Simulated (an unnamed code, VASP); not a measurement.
## Rh (Rhodium) in two plane-wave programs

Aim: how closely do two programs agree when they are given the same cell, functional and k mesh?

Main program and level: unnamed code; plane waves, with VASP 6.6.1 beside it; relaxation of cell and atoms at PBE.

## Step 1: The structure

Symmetry: Fm-3m, No. 225, cubic system. Conventional cell: a = 3.803 Å, b = 3.803 Å, c = 3.803 Å, α = 90.00°, β = 90.00°, γ = 90.00°. Nearest to Rh lie 12 Rh at 2.69 Å.

Coordinates:

```
Rh
1.0
     0.00000    1.90155    1.90155
     1.90155    0.00000    1.90155
     1.90155    1.90155    0.00000
Rh
1
Direct
  0.00000 0.00000 0.00000
```

## Step 2: VASP: relaxation of cell and atoms, PBE

The relaxed volume is the usual yardstick between codes: its relative difference is about their pressure difference at one cell divided by the bulk modulus.

Lines of VASP's logs that name or quote its potential files are left out.

Contents of INCAR:

```
SYSTEM = Rh
PREC = Accurate
ENCUT = 450
EDIFF = 1E-06
NELM = 100
ISMEAR = 1
SIGMA = 0.1
LREAL = .FALSE.
ALGO = Normal
GGA = PE
LORBIT = 11
LWAVE = .FALSE.
LCHARG = .FALSE.
KPAR = 2
IBRION = 2
NSW = 50
ISIF = 3
EDIFFG = -0.01
```

Contents of POSCAR:

```
Rh
1.0
    0.0000000000      1.9015500000      1.9015500000
    1.9015500000      0.0000000000      1.9015500000
    1.9015500000      1.9015500000      0.0000000000
Rh
1
Direct
    0.0000000000      0.0000000000      0.0000000000
```

Contents of KPOINTS:

```
Automatic mesh
0
Gamma
12 12 12
0 0 0
```

Potentials, in the order of the species: Rh_pv (PBE family, release 64).

On the command line:

```
> mpirun -np 2 vasp_std
```

Numbers of over 12 decimals in the logs are rounded to 6 here.

The log of the run:

```text
[banner, memory and clock lines left out]
running    2 mpi-ranks, on    1 nodes
 distrk:  each k-point on    1 cores,    2 groups
 distr:  one band on    1 cores,    1 groups

 POSCAR found type information on POSCAR Rh
 POSCAR found :  1 types and       1 ions
 LDA part: xc-table for (Slater+PW92), standard interpolation
 POSCAR, INCAR and KPOINTS ok, starting setup
 FFT: planning ... GRIDC
 FFT: planning ... GRID_SOFT
 FFT: planning ... GRID
 WAVECAR not read
 entering main loop
       N       E                     dE             d eps       ncg     rms          rms(c)
DAV:   1     0.106712957159E+03    0.10671E+03   -0.87123E+03  1590   0.132E+03
DAV:   2    -0.632934897166E+01   -0.11304E+03   -0.10806E+03  1644   0.368E+02
DAV:   3    -0.775579364744E+01   -0.14264E+01   -0.14205E+01  1803   0.469E+01
DAV:   4    -0.776415849390E+01   -0.83648E-02   -0.83643E-02  1759   0.377E+00
DAV:   5    -0.776428573020E+01   -0.12724E-03   -0.12724E-03  1793   0.431E-01    0.101E+01
DAV:   6    -0.727597486034E+01    0.48831E+00   -0.11207E+00  1641   0.159E+01    0.349E+00
DAV:   7    -0.725865288958E+01    0.17322E-01   -0.22931E-02  1785   0.199E+00    0.165E+00
DAV:   8    -0.725515938121E+01    0.34935E-02   -0.34281E-03  1626   0.932E-01    0.214E-01
DAV:   9    -0.725501870505E+01    0.14068E-03   -0.84957E-05  1863   0.150E-01    0.119E-02
DAV:  10    -0.725501991781E+01   -0.12128E-05   -0.32417E-06  1690   0.274E-02    0.230E-03
DAV:  11    -0.725502004667E+01   -0.12886E-06   -0.25470E-07   936   0.782E-03
   1 F= -.72550200E+01 E0= -.72551124E+01  d E =-.725502E+01
 curvature:   0.00 expect dE= 0.000E+00 dE for cont linesearch  0.000E+00
 trial: gam= 0.00000 g(F)=  0.310E-63 g(S)=  0.306E-01 ort = 0.000E+00 (trialstep = 0.100E+01)
 search vector abs. value=  0.306E-01
 bond charge predicted
       N       E                     dE             d eps       ncg     rms          rms(c)
DAV:   1    -0.865642197817E+01   -0.14014E+01   -0.20457E+01  1638   0.757E+01    0.835E+00
DAV:   2    -0.722900112421E+01    0.14274E+01   -0.37370E+00  1620   0.283E+01    0.257E+00
DAV:   3    -0.723129085604E+01   -0.22897E-02   -0.22565E-02  1692   0.174E+00    0.151E+00
DAV:   4    -0.723530340685E+01   -0.40126E-02   -0.77592E-03  1695   0.116E+00    0.176E-01
DAV:   5    -0.723556401131E+01   -0.26060E-03   -0.25270E-04  1787   0.196E-01    0.651E-02
DAV:   6    -0.723553615243E+01    0.27859E-04   -0.18787E-05  1659   0.660E-02    0.549E-03
DAV:   7    -0.723553536337E+01    0.78906E-06   -0.76082E-07  1098   0.128E-02
   2 F= -.72355354E+01 E0= -.72357924E+01  d E =0.194847E-01
 trial-energy change:    0.019485  1 .order    0.018118   -0.030634    0.066870
 step:   0.2966(harm=  0.3142)  dis= 0.00000  next Energy=    -7.259528 (dE=-0.451E-02)
 bond charge predicted
       N       E                     dE             d eps       ncg     rms          rms(c)
DAV:   1    -0.792462569130E+01   -0.68909E+00   -0.96370E+00  1638   0.503E+01    0.622E+00
DAV:   2    -0.726342049172E+01    0.66121E+00   -0.16140E+00  1629   0.193E+01    0.956E-01
DAV:   3    -0.725791671857E+01    0.55038E-02   -0.20497E-02  1695   0.192E+00    0.589E-01
DAV:   4    -0.725932791847E+01   -0.14112E-02   -0.38811E-03  1680   0.840E-01    0.721E-02
DAV:   5    -0.725944369607E+01   -0.11578E-03   -0.97440E-05  1818   0.130E-01    0.240E-02
DAV:   6    -0.725941107681E+01    0.32619E-04   -0.73293E-06  1650   0.412E-02    0.199E-03
DAV:   7    -0.725941116838E+01   -0.91577E-07   -0.97731E-08   957   0.451E-03
   3 F= -.72594112E+01 E0= -.72595488E+01  d E =-.439112E-02
 curvature:  -0.16 expect dE=-0.345E-06 dE for cont linesearch -0.345E-06
 trial: gam= 0.00000 g(F)=  0.394E-67 g(S)=  0.220E-05 ort =-0.259E-03 (trialstep = 0.859E+00)
 search vector abs. value=  0.220E-05
 reached required accuracy - stopping structural energy minimisation
```

From OUTCAR (step 2):

```text
ion  position               nearest neighbor table
   1  0.000  0.000  0.000-

  LATTYP: Found a face centered cubic cell.
 ALAT       =     3.8031000000

 Subroutine GETGRP returns: Found 48 space group operations
 (whereof 48 operations were pure point group operations)

The static configuration has the point symmetry O_h .

 Found     72 irreducible k-points:

   k-points           NKPTS =     72   k-points in BZ     NKDIM =     72   number of bands    NBANDS=     11

   dimension x,y,z NGX =    20 NGY =   20 NGZ =   20
   dimension x,y,z NGXF=    40 NGYF=   40 NGZF=   40

   ENCUT  =  450.0 eV  33.07 Ry    5.75 a.u.   4.65  4.65  4.65*2*pi/ulx,y,z

   NELECT =      15.0000    total number of electrons

 k-points in reciprocal lattice and weights: Automatic mesh
   0.00000000  0.00000000  0.00000000       0.001
   0.08333333  0.00000000  0.00000000       0.005
   0.16666667  0.00000000  0.00000000       0.005
   0.25000000  0.00000000  0.00000000       0.005
   0.33333333  0.00000000  0.00000000       0.005
   0.41666667  0.00000000  0.00000000       0.005
   0.50000000  0.00000000  0.00000000       0.002
   0.08333333  0.08333333  0.00000000       0.003
   0.16666667  0.08333333  0.00000000       0.014
[...]
-0.33333333  0.50000000  0.16666667       0.007
  -0.25000000  0.50000000  0.25000000       0.003

 average (electrostatic) potential at core
       1 -71.1209

 E-fermi :  11.5730

 k-point     1 :       0.0000    0.0000    0.0000
  band No.  band energies     occupation
    ...
      5       8.5427      2.00000
      6       8.5427      2.00000
      7       8.5427      2.00000
      8      10.5666      2.00000
      9      10.5666      2.00000
     10      27.5529      0.00000
     11      32.0924      0.00000

 k-point     2 :       0.0833    0.0000    0.0000
  band No.  band energies     occupation
    ...
      5       8.4286      2.00000
      6       8.6454      2.00000
      7       8.6454      2.00000
      8      10.5124      2.00000
      9      10.5124      2.00000
     10      27.9305      0.00000
     11      31.5114      0.00000

 k-point     3 :       0.1667    0.0000    0.0000
  band No.  band energies     occupation
    ...
      5       8.2251      2.00000
      6       8.8535      2.00000
      7       8.8535      2.00000
      8      10.4673      2.00000
      9      10.4673      2.00000
     10      28.6563      0.00000
     11      29.2044      0.00000

  Total       -0.0038973     -0.0038973     -0.0038973      0.0000000     -0.0000000      0.0000000
  in kB       -0.4452151     -0.4452151     -0.4452151      0.0000000     -0.0000000      0.0000000
  external PRESSURE =      -0.4452151 kB  Pullay stress =       0.0000000 kB

  energy-cutoff  :      450.00
  volume of cell :       14.03
      direct lattice vectors                 reciprocal lattice vectors
    -0.000000000  1.914069323  1.914069323    -0.261223559  0.261223559  0.261223559
     1.914069323  0.000000000  1.914069323     0.261223559 -0.261223559  0.261223559
     1.914069323  1.914069323 -0.000000000     0.261223559  0.261223559 -0.261223559

 POSITION                                       TOTAL-FORCE (eV/Angst)
 -----------------------------------------------------------------------------------
      0.00000      0.00000      0.00000         0.000000      0.000000      0.000000
 -----------------------------------------------------------------------------------
    total drift:                               -0.000000     -0.000000     -0.000000

  FREE ENERGIE OF THE ION-ELECTRON SYSTEM (eV)
  ---------------------------------------------------
  free  energy   TOTEN  =        -7.2594111684 eV

  energy  without entropy=       -7.2598239804  energy(sigma->0) =       -7.25954877

 reached required accuracy - stopping structural energy minimisation

 total charge
# of ion       s       p       d       tot
------------------------------------------
    1        0.407   6.291   7.051  13.748

[... 3 further parts left out ...]
```

This run has no spin polarisation. Its electron count is odd, so without a moment it is a metal by construction.

## Step 3: unnamed code: relaxation of cell and atoms, PBE

The unnamed code runs on its default PAW (the set named soft_2) files.

The same cell, functional, mesh and smearing now go to the unnamed code, which takes its cutoff from its data sets.

Contents of input.yaml:

```yaml
crystal:
  lattice:
    - [0.0, 1.90155, 1.90155]
    - [1.90155, 0.0, 1.90155]
    - [1.90155, 1.90155, 0.0]
  atoms:
    - { symbol: Rh, position: [0.0, 0.0, 0.0] }
hamiltonian:
  xc: pbe
  pseudopotentials: { kind: paw }
kpoints:
  mp_grid: { grid: [12, 12, 12] }
scf:
  occupations: { method: methfessel_paxton, width: 0.1 }
relax:
  f_tol: 0.01
  max_steps: 60
  cell: { stress_tol: 0.05 }
output:
  forces: true
  stress: true
```

On the command line:

```
> dft run input.yaml --threads 4 --pin off --max-ram 9216MiB --backend cpu --events-out ev --progress --plain --runs-dir out
```

The log of the run:

```text
Engine: dft, aarch64-unknown-linux-gnu
Pseudopotentials: kind: paw
Pseudopotential: Rh, paw, valence charge 17, recommended cutoff 420 eV (normal), Rh.paw
Functional definition: PBE
  parameter kappa = 0.804
  parameter beta = 0.066725
  exchange = pbe_x(kappa = kappa, mu = beta*pi^2/3)
  correlation = pbe_c(beta = beta)
Crystal: 1 atoms, lattice volume = 13.752 Å³
Basis set: ecut = 420 eV, 283 PW (Γ), exchange–correlation on 36×36×36 points (8 copies of the dense FFT grid, shifted against one another)
Bands: 13, of which v1, the nominal top of the filled ones, is band 9 counted from 1 (8 counted from 0)
Symmetry: 48 space group operations
Space group: Fm-3m (ITA 225), of the structure as read, at distance tolerance 2.4e-5 Å
k-points: 72 of 1728
Non-local potential: Rh, projectors of the file, l = 0: 3, l = 1: 2, l = 2: 2, l = 3: 1
PAW form: soft (Blöchl's): semilocal exchange-correlation on the pseudo side does not see the compensation charge
PAW one-centre angular grid: Rh, 590 points (default); XC on 64 Gauss nodes
Initial density: superposition of atomic densities (neutral atoms: chi_scale 0, normalization atom), corrected by the library's trained network
Initial wavefunctions: pseudopotential atomic-orbital guess
Functional: x = pbe(κ = 0.804, μ = 0.219515), c = pbe(β = 0.066725)
SCF iter   1: F=—  HF=-6402.886650 eV  |F-HF|=—  |Δ(HF+E_count)|=         —  Δρ=2.77e-3  dr2=1.86e-4  ethr=1.77e-3  ⟨swp⟩=4.9  Hψ=5155  notcnv=0
preconditioner: auto → none  [insulator: Δε(μ)=0.112 eV  Ē_g=13.981 eV  σ=0.100 eV  W_gap=0.55  n_scr=0 (ndim 8)  ℏωp=30.0 eV  f_vac=0.000  D(μ)=1.06/eV (n_scr^D=14)  ε∞_Penn≈5.6]
SCF iter   2: F=—  HF=-6402.886758 eV  |F-HF|=—  |Δ(HF+E_count)|=   1.08e-4  S|Δr|=    0.00e0  Δρ=1.41e-3  dr2=4.34e-5  ethr=1.10e-6  ⟨swp⟩=2.6  Hψ=2192  notcnv=0
SCF iter   3: F=—  HF=-6402.886804 eV  |F-HF|=—  |Δ(HF+E_count)|=   4.61e-5  S|Δr|=    0.00e0  Δρ=1.99e-4  dr2=2.09e-6  ethr=2.55e-7  ⟨swp⟩=2.4  Hψ=1339  notcnv=0
SCF iter   4: F=—  HF=-6402.886804 eV  |F-HF|=—  |Δ(HF+E_count)|=   9.57e-8  S|Δr|=    0.00e0  Δρ=7.40e-5  dr2=3.45e-7  ethr=1.23e-8  ⟨swp⟩=2.0  Hψ=1542  notcnv=0
SCF iter   5: F=-6402.886804 eV  HF=-6402.886804 eV  |F-HF|=9.84e-9  |Δ(HF+E_count)|=   3.08e-8  S|Δr|=    0.00e0  Δρ=1.52e-5  dr2=1.66e-8  ethr=5.88e-10  ⟨swp⟩=4.0  Hψ=3084  notcnv=0
SCF 1 converged in 5 iterations: F = -6402.886804 eV  dr2 = 1.66e-8
  greatest PAW one-centre occupation: 1.000 electrons in one spin orbital (limit 2), on the Rh atom at site 0 (counted from 0), in its partial waves of l = 0
relax step   1: F+E_penalty+E_count = -6402.88680403 eV  Δ(F+E_penalty+E_count) = +0.000e0 eV  max|allowed force component| = 0.000e0 eV/Å  Δτ_max = 0.0000 Å  P = +5.490 GPa  Ω = 13.752 Å³  (5 SCF iters, dr2 threshold 1.00e-7 eV, accepted)
[...]
relax step   2: F+E_penalty+E_count = -6402.88841718 eV  Δ(F+E_penalty+E_count) = -1.613e-3 eV  max|allowed force component| = 0.000e0 eV/Å  Δτ_max = 0.0000 Å  P = -3.888 GPa  Ω = 14.253 Å³  energy of the carried Pulay correction = -3.566e-4 eV  (5 SCF iters, dr2 threshold 1.00e-7 eV, accepted)
[...]
relax step   3: F+E_penalty+E_count = -6402.89128944 eV  Δ(F+E_penalty+E_count) = -2.872e-3 eV  max|allowed force component| = 0.000e0 eV/Å  Δτ_max = 0.0000 Å  P = -0.167 GPa  Ω = 14.041 Å³  energy of the carried Pulay correction = -2.072e-4 eV  (4 SCF iters, dr2 threshold 1.00e-7 eV, accepted)
[...]
relax step   4: F+E_penalty+E_count = -6402.89130087 eV  Δ(F+E_penalty+E_count) = -1.144e-5 eV  max|allowed force component| = 0.000e0 eV/Å  Δτ_max = 0.0000 Å  P = +0.006 GPa  Ω = 14.031 Å³  energy of the carried Pulay correction = -2.006e-4 eV  (3 SCF iters, dr2 threshold 7.00e-8 eV, accepted)
[...]
relax step   5: F+E_penalty+E_count = -6402.89150661 eV  Δ(F+E_penalty+E_count) = -2.057e-4 eV  max|allowed force component| = 0.000e0 eV/Å  Δτ_max = 0.0000 Å  P = -0.000 GPa  Ω = 14.031 Å³  stress off target by 2.90e-4 GPa  SCF on the basis re-selected at this cell (its energy is not comparable with the rows above)  (5 SCF iters)
basis re-selected at this cell: Δ(F+E_penalty+E_count) = -2.057e-4 eV, ΔP = -0.006 GPa vs the last step (what re-selecting the basis moved, of the pressure what is left beyond the Pulay correction that the steps carried, after the strain that the cell walked since its last selection, with what the two solves' SCF thresholds leave and, on support functions, any second-order correction that the steps lacked; it is no measure of the basis error at this ecutwfc). The dense FFT grid was sized anew with the basis: this SCF ran on 20×20×20 points, the steps before it on 18×18×18, so part of this shift can come from that change (see relax.cell in the input reference). [rest of the remark cut]
SCF converged after 5 iterations
Stability not checked: this state was not tested for a lower state beside it, because cold or Methfessel-Paxton smearing, or corrected tetrahedra, fill the levels in a way that the test cannot read (fill_not_monotonic; see scf.lower_state_search)
Free energy (F): -6402.891507 eV
Harris-Foulkes:  -6402.891507 eV  (|F-HF|=9.09e-13)
Internal energy: -6402.891903 eV  (E = F + TS)
E sigma→0 (E₀):  -6402.891606 eV
Entropy (-TS):   0.000396 eV (0.396 meV/atom)
Fermi energy:    21.846072 eV
--- Per-component energies (eV) ---
  E_band       = -94.037839
  E_kinetic    = 572.710206
  E_local      = -1587.661635  (includes V_loc(G=0)·N_el)
  E_nonlocal   = 354.406045
  E_hartree    = 557.909215
  E_xc         = -221.775184
  E_vxc        = -278.402041  (∫ρ·V_xc dr)
  E_paw        = -3586.789809  (= ΣΔE_a)
  E_vpaw       = -270.909734  (= ΣTr[D̂ρ^β])
  E_aug_tail   = 0.000882  (compensation charges beyond the density's cutoff)
  E_ewald      = -2491.691621
  E_smearing   = 0.000396  (= −TS)
  E_closure    = 0.000000  (closes the sum)
  Σ components = -6402.891507   (vs F -6402.891507, Δ=0.00e0)
--- Forces (eV/Å), atoms counted from 1 ---
  atom   1  Rh    -0.00000000    -0.00000000     0.00000000
  max |Σ_I F_I| component: 2.88e-32 eV/Å
--- Stress (GPa, compression-positive) ---
       -0.000290      -0.000000      -0.000000
       -0.000000      -0.000290      -0.000000
       -0.000000      -0.000000      -0.000290
  P = ⅓ Tr σ = -0.0003 GPa (-0.003 kbar)
--- Relaxed structure (4 steps of the walk, 4 accepted, 1 SCFs on fresh bases) ---
  F+E_penalty+E_count = -6402.89150661 eV   max|allowed force component| = 0.000e0 eV/Å   (the final SCF, on the basis selected at the relaxed cell)
  cell:  # Å, volume = 14.0312 Å³
    - [0, 1.914351, 1.914351]
    - [1.914351, 0, 1.914351]
    - [1.914351, 1.914351, 0]
  atoms:
    - { symbol: Rh, position: [0.0, 0.0, 0.0] }
```

Run time: 1 s. Hardware: 4 threads of Arm Neoverse V2, shared host; peak memory 0.27 GiB; 3 s of CPU time.

## Step 4: Comparison

Known differences besides the PAW data sets themselves: both relaxations stop at a tolerance, which leaves soft axes loose, and VASP keeps its plane-wave basis; the data sets hold 17 valence electrons in the unnamed code (default PAW (the set named soft_2) files) and 15 in VASP; the cutoff is 420 eV in the unnamed code and 450 eV in VASP; VASP leaves aspherical gradient terms in its spheres out (LASPH is not set), the unnamed code keeps them; the unnamed code adds a Pulay correction to the stress that steers its cell, VASP none. Total energies have different zeros and are not compared.

The two programs side by side:

| quantity | unnamed code | VASP | difference |
| --- | --- | --- | --- |
| volume (Å³) | 14.03 | 14.03 | +0.04 % |
| edge a after relaxation, in the typed setting (Å) | 2.707 | 2.707 | +0.01 % |

The walks stopped with 0.00 GPa left in the unnamed code and -0.04 GPa in VASP; each walk ends within a tolerance, so the volume difference is uncertain by about these residues over the bulk modulus, most in soft cells.

## Step 5: Summary of results

```json
{"difference in volume (relaxation of cell and atoms, PBE)": "0.044 %"}
```

What this shows: The difference in volume is 0.044 % (relaxation of cell and atoms, PBE), within the 1.2 % picked in this series as the mark of a large difference, as far as the stopping tolerances let one tell. Differences of this kind measure data sets and numerical settings, not the functional's error against experiment.

[Lines on the potential files, build, host, timing and source positions are cut from VASP's logs without a mark.]

[Logs are printed without paths, hosts, clocks, repeated set-up lines and the standing remarks that a program may print on its own settings, such as how far it seeks lower states.]

[Hosts, paths, dates, database ids (printed as entryN), source tags and the programs' standing remarks are cut or masked in the printed files.]
